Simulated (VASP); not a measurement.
# Cr2CdS4: how cutoff and mesh change the moments

How far do the magnetic moments of Cr2CdS4 depend on cutoff and mesh? The starting structure is a measured crystal structure from the Crystallography Open Database. The reference starts from ferromagnetic moments.

Main program and level: VASP 6.6.1; Kohn-Sham DFT with plane waves and PAW; PBEsol.

## Step 1: Starting point

Symmetry: Fd-3m, No. 227, cubic system. The conventional cell has a = 10.217 Å, b = 10.217 Å, c = 10.217 Å, α = 90.00°, β = 90.00°, γ = 90.00°. Cd has 4 S at 2.47 Å nearest. Nearest to Cr lie 6 S at 2.42 Å. Nearest to S lie 3 Cr at 2.42 Å and 1 Cd at 2.47 Å. Farther neighbours and most contacts between anions are not listed.

## Step 2: Reference run

INCAR

```
SYSTEM = Cr2CdS4
PREC = Accurate
ENCUT = 400
EDIFF = 1E-06
NELM = 150
ISMEAR = 0
SIGMA = 0.03
LREAL = .FALSE.
ALGO = Normal
GGA = PS
NBANDS = 81
ISPIN = 2
MAGMOM = 0 0 3 3 3 3 0 0 0 0 0 0 0 0
LMAXMIX = 4
LORBIT = 11
LWAVE = .FALSE.
LCHARG = .FALSE.
KPAR = 8
```

POSCAR

```
Cr2CdS4
1.0
    0.0000000000      5.1087000000      5.1087000000
    5.1087000000      0.0000000000      5.1087000000
    5.1087000000      5.1087000000      0.0000000000
Cd Cr S
2 4 8
Direct
    0.7500000000      0.7500000000      0.7500000000
    0.5000000000      0.5000000000      0.5000000000
    0.1250000000      0.6250000000      0.1250000000
    0.1250000000      0.1250000000      0.6250000000
    0.6250000000      0.1250000000      0.1250000000
    0.1250000000      0.1250000000      0.1250000000
    0.3607000000      0.3607000000      0.9179000000
    0.8893000000      0.3321000000      0.8893000000
    0.3607000000      0.3607000000      0.3607000000
    0.3321000000      0.8893000000      0.8893000000
    0.3607000000      0.9179000000      0.3607000000
    0.8893000000      0.8893000000      0.3321000000
    0.9179000000      0.3607000000      0.3607000000
    0.8893000000      0.8893000000      0.8893000000
```

KPOINTS

```
Automatic mesh
0
Gamma
4 4 4
0 0 0
```

Potentials, in the order of the species: Cd, Cr_pv and S (PBE family, release 64).

Started as:

```sh
mpirun -np 8 vasp_std
```

Log:

```text
[banner, memory and clock lines left out]
running    8 mpi-ranks, on    1 nodes
 distrk:  each k-point on    1 cores,    8 groups
 distr:  one band on    1 cores,    1 groups

 POSCAR found type information on POSCAR CdCrS
 POSCAR found :  3 types and      14 ions
|                                                                             |
|           W    W    AA    RRRRR   N    N  II  N    N   GGGG   !!!           |
|           W    W   A  A   R    R  NN   N  II  NN   N  G    G  !!!           |
|           W    W  A    A  R    R  N N  N  II  N N  N  G       !!!           |
|           W WW W  AAAAAA  RRRRR   N  N N  II  N  N N  G  GGG   !            |
|           WW  WW  A    A  R   R   N   NN  II  N   NN  G    G                |
|           W    W  A    A  R    R  N    N  II  N    N   GGGG   !!!           |
|                                                                             |
|     For optimal performance we recommend to set                             |
|       NCORE = 2 up to number-of-cores-per-socket                            |
|     NCORE specifies how many cores store one orbital (NPAR=cpu/NCORE).      |
|     This setting can greatly improve the performance of VASP for DFT.       |
|     The default, NCORE=1 might be grossly inefficient on modern             |
|     multi-core architectures or massively parallel machines. Do your        |
|     Unfortunately you need to use the default for GW and RPA                |
|     calculations (for HF NCORE is supported but not extensively tested      |
|     yet).                                                                   |
|                                                                             |

|                                                                             |
|               ----> ADVICE to this user running VASP <----                  |
|                                                                             |
|     You enforced a specific xc type in the INCAR file but a different       |
|     [... a line on the potential file left out ...]
|     I HOPE YOU KNOW WHAT YOU ARE DOING!                                     |
|                                                                             |

 LDA part: xc-table for (Slater+PW92), standard interpolation
 POSCAR, INCAR and KPOINTS ok, starting setup
 FFT: planning ... GRIDC
 FFT: planning ... GRID_SOFT
 FFT: planning ... GRID
 WAVECAR not read
 entering main loop
       N       E                     dE             d eps       ncg     rms          rms(c)
DAV:   1     0.106919967575E+04    0.10692E+04   -0.53122E+04  2896   0.120E+03
DAV:   2     0.945553183695E+01   -0.10597E+04   -0.10021E+04  2736   0.362E+02
DAV:   3    -0.935228576000E+02   -0.10298E+03   -0.10059E+03  3184   0.114E+02
DAV:   4    -0.967135998751E+02   -0.31907E+01   -0.31767E+01  3048   0.194E+01
DAV:   5    -0.967970144065E+02   -0.83415E-01   -0.83392E-01  3358   0.318E+00    0.316E+01
DAV:   6    -0.934202680921E+02    0.33767E+01   -0.74730E+01  3167   0.482E+01    0.301E+01
DAV:   7    -0.881062252125E+02    0.53140E+01   -0.30917E+01  3070   0.422E+01    0.162E+01
DAV:   8    -0.880080973292E+02    0.98128E-01   -0.40552E+00  2903   0.735E+00    0.690E+00
DAV:   9    -0.878886785028E+02    0.11942E+00   -0.74743E-01  3308   0.455E+00    0.205E+00
DAV:  10    -0.878818745355E+02    0.68040E-02   -0.13655E-01  2895   0.197E+00    0.845E-01
DAV:  11    -0.878815740359E+02    0.30050E-03   -0.12026E-02  3364   0.401E-01    0.436E-01
DAV:  12    -0.878820088934E+02   -0.43486E-03   -0.13446E-03  3139   0.141E-01    0.227E-01
DAV:  13    -0.878820988716E+02   -0.89978E-04   -0.11196E-04  3213   0.390E-02    0.119E-01
DAV:  14    -0.878821543900E+02   -0.55518E-04   -0.70796E-05  2855   0.296E-02    0.380E-02
DAV:  15    -0.878821607605E+02   -0.63705E-05   -0.18273E-05  3055   0.157E-02    0.143E-02
DAV:  16    -0.878821623545E+02   -0.15940E-05   -0.29684E-06  2418   0.555E-03    0.686E-03
DAV:  17    -0.878821635956E+02   -0.12411E-05   -0.98151E-07  1928   0.388E-03    0.348E-03
DAV:  18    -0.878821636622E+02   -0.66611E-07   -0.30169E-07  1696   0.171E-03
   1 F= -.87882164E+02 E0= -.87882164E+02  d E =-.172071E-14  mag=    12.0000
```

It took 3.3 min on 8 MPI ranks of AMD EPYC 7R43, shared host; peak memory 3.8 GiB.

The logs omit lines about the potential files and the build; timing stands in the text.

Parts of OUTCAR (step 2):

```text
ion  position               nearest neighbor table
   1  0.750  0.750  0.750-  14 2.47  10 2.47  12 2.47   8 2.47
   2  0.500  0.500  0.500-   9 2.47   7 2.47  11 2.47  13 2.47
   3  0.125  0.625  0.125-   7 2.42  10 2.42  12 2.42  13 2.42   9 2.42  14 2.42
   4  0.125  0.125  0.625-   8 2.42  10 2.42  11 2.42  13 2.42   9 2.42  14 2.42
   5  0.625  0.125  0.125-   7 2.42   8 2.42  11 2.42  12 2.42   9 2.42  14 2.42
   6  0.125  0.125  0.125-   7 2.42   8 2.42  10 2.42  11 2.42  12 2.42  13 2.42
   7  0.361  0.361  0.918-   3 2.42   5 2.42   6 2.42   2 2.47
   8  0.889  0.332  0.889-   4 2.42   5 2.42   6 2.42   1 2.47
   9  0.361  0.361  0.361-   3 2.42   4 2.42   5 2.42   2 2.47
  10  0.332  0.889  0.889-   3 2.42   4 2.42   6 2.42   1 2.47
  11  0.361  0.918  0.361-   4 2.42   5 2.42   6 2.42   2 2.47
  12  0.889  0.889  0.332-   3 2.42   5 2.42   6 2.42   1 2.47
  13  0.918  0.361  0.361-   3 2.42   4 2.42   6 2.42   2 2.47
  14  0.889  0.889  0.889-   3 2.42   4 2.42   5 2.42   1 2.47

  LATTYP: Found a face centered cubic cell.
 ALAT       =    10.2174000000

 Subroutine GETGRP returns: Found 48 space group operations
 (whereof 24 operations were pure point group operations)

The static configuration has the point symmetry T_d .
 The point group associated with its full space group is O_h .

 Found      8 irreducible k-points:

   k-points           NKPTS =      8   k-points in BZ     NKDIM =      8   number of bands    NBANDS=     81

   dimension x,y,z NGX =    48 NGY =   48 NGZ =   48
   dimension x,y,z NGXF=    96 NGYF=   96 NGZF=   96

   ENCUT  =  400.0 eV  29.40 Ry    5.42 a.u.  11.78 11.78 11.78*2*pi/ulx,y,z

   NELECT =     120.0000    total number of electrons

 k-points in reciprocal lattice and weights: Automatic mesh
   0.00000000  0.00000000  0.00000000       0.016
   0.25000000  0.00000000  0.00000000       0.125
   0.50000000  0.00000000  0.00000000       0.062
   0.25000000  0.25000000  0.00000000       0.094
   0.50000000  0.25000000  0.00000000       0.375
  -0.25000000  0.25000000  0.00000000       0.188
   0.50000000  0.50000000  0.00000000       0.047
  -0.25000000  0.50000000  0.25000000       0.094

 average (electrostatic) potential at core
       1 -36.6258       2 -36.6258       3 -71.3793       4 -71.3793       5 -71.3793
       6 -71.3793       7 -86.6323       8 -86.6323       9 -86.6323      10 -86.6323
      11 -86.6323      12 -86.6323      13 -86.6323      14 -86.6323

 E-fermi :   4.7625

 spin component 1
 k-point     1 :       0.0000    0.0000    0.0000
  band No.  band energies     occupation
    ...
     62       3.9425      1.00000
     63       3.9425      1.00000
     64       4.2543      1.00000
     65       4.2543      1.00000
     66       4.2543      1.00000
     67       6.7780      0.00000
     68       6.7780      0.00000
     69       6.7780      0.00000
     70       6.8813      0.00000
     71       6.8813      0.00000
    ...

 k-point     2 :       0.2500    0.0000    0.0000
  band No.  band energies     occupation
    ...
     62       3.9380      1.00000
     63       3.9462      1.00000
     64       4.1983      1.00000
     65       4.3615      1.00000
     66       4.3615      1.00000
     67       6.1625      0.00000
     68       6.4598      0.00000
     69       6.4598      0.00000
     70       6.5632      0.00000
     71       6.5632      0.00000
    ...

 k-point     3 :       0.5000    0.0000    0.0000
  band No.  band energies     occupation
    ...
     62       4.1716      1.00000
     63       4.1716      1.00000
     64       4.2023      1.00000
     65       4.2597      1.00000
     66       4.2597      1.00000
     67       5.9013      0.00000
     68       6.1924      0.00000
     69       6.1924      0.00000
     70       6.2654      0.00000
     71       6.2654      0.00000
    ...

 k-point     4 :       0.2500    0.2500    0.0000
  band No.  band energies     occupation
    ...
     62       4.0183      1.00000
     63       4.0329      1.00000
     64       4.0329      1.00000
     65       4.5155      1.00000
     66       4.5155      1.00000
     67       5.8540      0.00000
     68       6.2286      0.00000
     69       6.2286      0.00000
     70       6.2636      0.00000
     71       6.7231      0.00000
    ...

 k-point     5 :       0.5000    0.2500    0.0000
  band No.  band energies     occupation
    ...
     62       4.1251      1.00000
     63       4.1608      1.00000
     64       4.2322      1.00000
     65       4.4790      1.00000
     66       4.5387      1.00000
     67       5.7269      0.00000
     68       5.8276      0.00000
     69       5.9439      0.00000
     70       6.1638      0.00000
     71       6.3392      0.00000
    ...

 k-point     6 :      -0.2500    0.2500    0.0000
  band No.  band energies     occupation
    ...
     62       4.0242      1.00000
     63       4.0579      1.00000
     64       4.2038      1.00000
     65       4.2483      1.00000
     66       4.5971      1.00000
     67       5.9838      0.00000
     68       6.1324      0.00000
     69       6.2066      0.00000
     70       6.2411      0.00000
     71       6.2932      0.00000
    ...

  Total       -4.0350016     -4.0350016     -4.0350016      0.0000000      0.0000000      0.0000000
  in kB      -24.2433762    -24.2433762    -24.2433762      0.0000000      0.0000000      0.0000000
  external PRESSURE =     -24.2433762 kB  Pullay stress =       0.0000000 kB

  energy-cutoff  :      400.00
  volume of cell :      266.66
      direct lattice vectors                 reciprocal lattice vectors
     0.000000000  5.108700000  5.108700000    -0.097872257  0.097872257  0.097872257
     5.108700000  0.000000000  5.108700000     0.097872257 -0.097872257  0.097872257
     5.108700000  5.108700000  0.000000000     0.097872257  0.097872257 -0.097872257

 POSITION                                       TOTAL-FORCE (eV/Angst)
 -----------------------------------------------------------------------------------
      7.66305      7.66305      7.66305        -0.000000     -0.000000     -0.000000
      5.10870      5.10870      5.10870        -0.000000     -0.000000     -0.000000
      3.83152      1.27717      3.83152        -0.000000     -0.000000     -0.000000
      3.83152      3.83152      1.27717        -0.000000     -0.000000     -0.000000
      1.27717      3.83152      3.83152        -0.000000     -0.000000     -0.000000
      1.27717      1.27717      1.27717        -0.000000     -0.000000     -0.000000
      6.53198      6.53198      3.68542         0.335237      0.335237     -0.335237
      6.23977      9.08633      6.23977        -0.335237      0.335237     -0.335237
      3.68542      3.68542      3.68542        -0.335237     -0.335237     -0.335237
      9.08633      6.23977      6.23977         0.335237     -0.335237     -0.335237
      6.53198      3.68542      6.53198         0.335237     -0.335237      0.335237
      6.23977      6.23977      9.08633        -0.335237     -0.335237      0.335237
      3.68542      6.53198      6.53198        -0.335237      0.335237      0.335237
      9.08633      9.08633      9.08633         0.335237      0.335237      0.335237
 -----------------------------------------------------------------------------------
    total drift:                                0.000000      0.000000      0.000000

  FREE ENERGIE OF THE ION-ELECTRON SYSTEM (eV)
  ---------------------------------------------------
  free  energy   TOTEN  =       -87.8821636622 eV

  energy  without entropy=      -87.8821636622  energy(sigma->0) =      -87.88216366

 total charge
# of ion       s       p       d       tot
------------------------------------------
    1        0.453   0.372   9.545  10.369
    2        0.453   0.372   9.545  10.369
    3        0.280   6.281   4.062  10.623
    4        0.280   6.281   4.062  10.623
    5        0.280   6.281   4.062  10.623
    6        0.280   6.281   4.062  10.623
    7        1.321   2.389   0.000   3.710
    8        1.321   2.389   0.000   3.710
    9        1.321   2.389   0.000   3.710
   10        1.321   2.389   0.000   3.710
   11        1.321   2.389   0.000   3.710
   12        1.321   2.389   0.000   3.710
   13        1.321   2.389   0.000   3.710
   14        1.321   2.389   0.000   3.710
--------------------------------------------------
tot         12.589  44.979  35.336  92.905

 magnetization (x)
# of ion       s       p       d       tot
------------------------------------------
    1        0.015   0.015  -0.003   0.027
    2        0.015   0.015  -0.003   0.027
    3        0.038   0.040   2.845   2.922
    4        0.038   0.040   2.845   2.922
    5        0.038   0.040   2.845   2.922
    6        0.038   0.040   2.845   2.922
    7       -0.005  -0.072   0.000  -0.077
    8       -0.005  -0.072   0.000  -0.077
    9       -0.005  -0.072   0.000  -0.077
   10       -0.005  -0.072   0.000  -0.077
   11       -0.005  -0.072   0.000  -0.077
   12       -0.005  -0.072   0.000  -0.077
   13       -0.005  -0.072   0.000  -0.077
   14       -0.005  -0.072   0.000  -0.077
--------------------------------------------------
tot          0.137  -0.383  11.373  11.127

[... 6 further parts left out ...]
```

The PAW data sets were made with PBE, which is usual practice but a small mismatch for other functionals. At this level the cell is under a tension of 2.4 GPa, so at these settings it is away from equilibrium.

Reference: the moments inside the Cr spheres have a mean size of 2.92 μB, and the cell carries 12.00 μB, with a gap of 0.32 eV on the mesh.

## Step 3: Run with a 2×2×2 mesh

Against step 2 the input has a 2×2×2 mesh (also changed: NCORE and KPAR).

INCAR: that of step 2 with these lines changed.

```diff
@@ -17,2 +17,2 @@
 LCHARG = .FALSE.
-KPAR = 8
+NCORE = 8
```

POSCAR is that of step 2.

KPOINTS

```
Automatic mesh
0
Gamma
2 2 2
0 0 0
```

Started as:

```sh
mpirun -np 8 vasp_std
```

Log:

```text
[banner, memory and clock lines left out]
running    8 mpi-ranks, on    1 nodes
[...]
[... a notice as in an earlier step ...]

 [... a notice as in an earlier step ...]

 LDA part: xc-table for (Slater+PW92), standard interpolation
 POSCAR, INCAR and KPOINTS ok, starting setup
[...]
entering main loop
       N       E                     dE             d eps       ncg     rms          rms(c)
DAV:   1     0.106108836960E+04    0.10611E+04   -0.53109E+04  1092   0.120E+03
DAV:   2     0.713450907354E+01   -0.10540E+04   -0.99831E+03  1034   0.362E+02
DAV:   3    -0.936744950703E+02   -0.10081E+03   -0.98433E+02  1207   0.113E+02
DAV:   4    -0.966787150028E+02   -0.30042E+01   -0.29930E+01  1144   0.187E+01
[...]
DAV:  16    -0.876234630121E+02   -0.22179E-05   -0.23487E-06   822   0.497E-03    0.638E-03
DAV:  17    -0.876234644265E+02   -0.14144E-05   -0.11447E-06   780   0.353E-03    0.332E-03
DAV:  18    -0.876234645647E+02   -0.13824E-06   -0.23282E-07   625   0.148E-03
   1 F= -.87623465E+02 E0= -.87623465E+02  d E =-.335058E-13  mag=    12.0000
```

Wall time 26 s (8 MPI ranks); peak memory 0.95 GiB.

OUTCAR, selected parts (step 3):

```text
  Total       -3.5530241     -3.5530241     -3.5530241     -0.0000000      0.0000000      0.0000000
  in kB      -21.3475253    -21.3475253    -21.3475253     -0.0000000      0.0000000      0.0000000
  external PRESSURE =     -21.3475253 kB  Pullay stress =       0.0000000 kB

 POSITION                                       TOTAL-FORCE (eV/Angst)
 -----------------------------------------------------------------------------------
      7.66305      7.66305      7.66305        -0.000000     -0.000000     -0.000000
      5.10870      5.10870      5.10870        -0.000000     -0.000000     -0.000000
      3.83152      1.27717      3.83152        -0.000000     -0.000000     -0.000000
      3.83152      3.83152      1.27717        -0.000000     -0.000000     -0.000000
      1.27717      3.83152      3.83152        -0.000000     -0.000000     -0.000000
      1.27717      1.27717      1.27717        -0.000000     -0.000000     -0.000000
      6.53198      6.53198      3.68542         0.325742      0.325742     -0.325742
      6.23977      9.08633      6.23977        -0.325742      0.325742     -0.325742
      3.68542      3.68542      3.68542        -0.325742     -0.325742     -0.325742
      9.08633      6.23977      6.23977         0.325742     -0.325742     -0.325742
      6.53198      3.68542      6.53198         0.325742     -0.325742      0.325742
      6.23977      6.23977      9.08633        -0.325742     -0.325742      0.325742
      3.68542      6.53198      6.53198        -0.325742      0.325742      0.325742
      9.08633      9.08633      9.08633         0.325742      0.325742      0.325742
 -----------------------------------------------------------------------------------
    total drift:                                0.000000      0.000000      0.000000

  FREE ENERGIE OF THE ION-ELECTRON SYSTEM (eV)
  ---------------------------------------------------
  free  energy   TOTEN  =       -87.6234645647 eV

  energy  without entropy=      -87.6234645647  energy(sigma->0) =      -87.62346456

 magnetization (x)
# of ion       s       p       d       tot
------------------------------------------
    1        0.019   0.016  -0.005   0.030
    2        0.019   0.016  -0.005   0.030
    3        0.039   0.041   2.849   2.929
    4        0.039   0.041   2.849   2.929
    5        0.039   0.041   2.849   2.929
    6        0.039   0.041   2.849   2.929
    7       -0.006  -0.078   0.000  -0.083
    8       -0.006  -0.078   0.000  -0.083
    9       -0.006  -0.078   0.000  -0.083
   10       -0.006  -0.078   0.000  -0.083
   11       -0.006  -0.078   0.000  -0.083
   12       -0.006  -0.078   0.000  -0.083
   13       -0.006  -0.078   0.000  -0.083
   14       -0.006  -0.078   0.000  -0.083
--------------------------------------------------
tot          0.148  -0.428  11.388  11.108

[... 1 part as in an earlier step ...]

[... 2 further parts left out ...]
[key lines of the parts left out:]
E-fermi :   4.6954
```

A 2×2×2 mesh: the moments inside the Cr spheres have a mean size of 2.93 μB, and the cell carries 12.00 μB.

(Part 1 of 2 ends here.)

[Lines on the potential files, build, host, timing and source positions are cut from VASP's logs without a mark.]

[Logs are printed without paths, hosts, clocks, repeated set-up lines and the standing remarks that a program may print on its own settings, such as how far it seeks lower states.]

[Hosts, paths, dates, database ids (printed as entryN), source tags and the programs' standing remarks are cut or masked in the printed files.]
